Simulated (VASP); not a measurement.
A run of VASP 6.6.1 is set up as follows.

INCAR

```
SYSTEM = YSc3
PREC     = Accurate       ! precision mode
ENCUT    = 520            ! plane-wave cutoff, eV
EDIFF    = 1E-6           ! SCF threshold, eV
ISMEAR   = 0              ! smearing method
SIGMA    = 0.1            ! smearing width, eV
LREAL    = .FALSE.        ! projectors in reciprocal space
LASPH    = .TRUE.         ! aspherical terms in the spheres
NELM     = 60             ! most SCF steps
ALGO     = Fast           ! electronic algorithm
ISIF     = 2              ! what is computed and relaxed
LWAVE    = .FALSE.        ! write WAVECAR
LCHARG   = .FALSE.        ! write CHGCAR
GGA      = PE             ! functional
NBANDS   = 30             ! bands
```

KPOINTS

```
regular mesh
0
G
  8 8 8
  0 0 0
```

Contents of POSCAR:

```
YSc3
1.0
    5.2576737408      0.0000000000      0.0000000000
    0.0000000000      5.2576737408      0.0000000000
    0.0000000000      0.0000000000      5.2576737408
Y Sc
1 3
Direct
    0.0000000000      0.0000000000      0.0000000000
    0.0000000000      0.5000000000      0.5000000000
    0.5000000000      0.0000000000      0.5000000000
    0.5000000000      0.5000000000      0.0000000000
```

Potentials or basis: VASP PAW PBE potentials, release 64 (Y_sv, Sc_sv).

Launch:

```console
$ cat potpaw_PBE.64/Y_sv/POTCAR potpaw_PBE.64/Sc_sv/POTCAR > POTCAR
$ mpirun -np 1 vasp_std > vasp.out
```

Question: Estimate the band gap on the k mesh.

Answer: None (metal or under the smearing width).

Question: Estimate the pressure.

Answer: -8.9 GPa.

The PBE single point behind this (4 atoms in its input) took 2.6 min of wall time on one MPI rank of Intel Xeon 6975P-C (Granite Rapids). The host was shared with other jobs, which can slow a run.
